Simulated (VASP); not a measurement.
Here is a VASP 6.6.1 calculation.

POSCAR

```
BaHCl
1.0
    4.4090884043      0.0000000000      0.0000000000
    0.0000000000      4.4090884043      0.0000000000
    0.0000000000      0.0000000000      7.2037782867
Ba H Cl
2 2 2
Direct
    0.0000000000      0.5000000000      0.2072448148
    0.5000000000      0.0000000000      0.7927551852
    0.0000000000      0.0000000000      0.0000000000
    0.5000000000      0.5000000000      0.0000000000
    0.0000000000      0.5000000000      0.6541994247
    0.5000000000      0.0000000000      0.3458005753
```

Contents of INCAR.step1:

```
SYSTEM = BaHCl
PREC = Accurate
ENCUT = 520
ISMEAR = -1
SIGMA = 0.02
LREAL = .False.
LASPH = .True.
NELM = 100
NBANDS = 27
GGA = PE
ALGO = Normal
EDIFF = 1E-4
LWAVE = .True.
LCHARG = .False.
```

INCAR.step2

```
SYSTEM = BaHCl
PREC = Accurate
ENCUT = 520
EDIFF = 1E-7
ISMEAR = -1
SIGMA = 0.02
LREAL = .False.
LASPH = .True.
NELM = 100
ALGO = Normal
ISIF = 2
LWAVE = .False.
LCHARG = .False.
METAGGA = R2SCAN
LMIXTAU = .True.
NBANDS = 27
ISTART = 1
```

The input KPOINTS:

```
regular mesh
0
Gamma
  5 5 3
  0 0 0
```

Potentials or basis: VASP PAW PBE potentials, release 64 (Ba_sv, H, Cl).

The run is started by

```sh
$ cat potpaw_PBE.64/Ba_sv/POTCAR potpaw_PBE.64/H/POTCAR potpaw_PBE.64/Cl/POTCAR > POTCAR
$ cp INCAR.step1 INCAR
$ mpirun -np 1 vasp_std > vasp.out
$ cp INCAR.step2 INCAR
$ mpirun -np 1 vasp_std > vasp.out
```

Predict the band gap on the k mesh.

4.02 eV, indirect (least direct gap 4.07 eV).

Estimate the largest force.

0.020 eV/Å.

Estimate the pressure.

0.4 GPa.

Forces on the atoms (eV/Å):
```
Ba   0.000  0.000  0.020
Ba   0.000  0.000 -0.020
H    0.000  0.000  0.000
H    0.000  0.000  0.000
Cl   0.000  0.000 -0.002
Cl   0.000  0.000  0.002
```

Caveat: the PAW data sets were made with another functional, which shifts forces and pressure a little; spin-orbit coupling is left out, which moves the levels of the heavy elements; an odd mesh through Γ misses points on the zone boundary, where band edges often lie.

Time and hardware: the r2SCAN single point behind this (6 atoms in its input) took 91 s of wall time on one MPI rank of Intel Xeon Platinum 8559C (Emerald Rapids). The host was shared, so the time is rough.
